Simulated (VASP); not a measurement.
Here is a VASP 6.6.1 calculation.

Contents of INCAR:

```
PREC = Accurate
ENCUT = 520
EDIFF = 1E-7
ISMEAR = 0
SIGMA = 0.05
LREAL = False
LASPH = True
NELM = 80
ALGO = Normal
ISIF = 2
LWAVE = False
LCHARG = True
LDIPOL = True
IDIPOL = 3
DIPOL = 0.5 0.5 0.500
GGA = PE
LELF = True
LVHAR = True
LVACPOTAV = True
```

The input KPOINTS:

```
Automatic mesh
0
Gamma
  7 6 1
```

The input POSCAR:

```
CuSe2
1.0
    3.7468000000      0.0000000000      0.0000000000
    0.0000000000      5.0226000000      0.0000000000
    0.0000000000      0.0000000000     22.6219501400
Se Cu
6 3
Direct
    0.5000000000      0.6835000000      0.3315364040
    0.5000000000      0.3165000000      0.3945835830
    0.0000000000      0.8165000000      0.4684764105
    0.0000000000      0.1835000000      0.5315235895
    0.5000000000      0.6835000000      0.6054164170
    0.5000000000      0.3165000000      0.6684635960
    0.0000000000      0.0000000000      0.3630599935
    0.5000000000      0.5000000000      0.5000000000
    0.0000000000      0.0000000000      0.6369400065
```

Potentials or basis: VASP PAW PBE potentials, release 64 (Se, Cu).

The run is started by

```console
$ cat potpaw_PBE.64/Se/POTCAR potpaw_PBE.64/Cu/POTCAR > POTCAR
$ mpirun -np 1 vasp_std > vasp.out
```

(1) Estimate the work function of the upper face.

(2) Estimate the work function of the lower face.

(3) Predict the band gap on the k mesh.

(4) What does it give for the largest force?

## Answers

(1) 4.88 eV.

(2) 4.88 eV.

(3) none (metal or under the smearing width).

(4) 0.946 eV/Å.

Caveat: the run has no spin polarisation.

The VASP run behind this took 5 min of wall time on one MPI rank of Intel Xeon 6975P-C (Granite Rapids). The host was shared with other jobs.
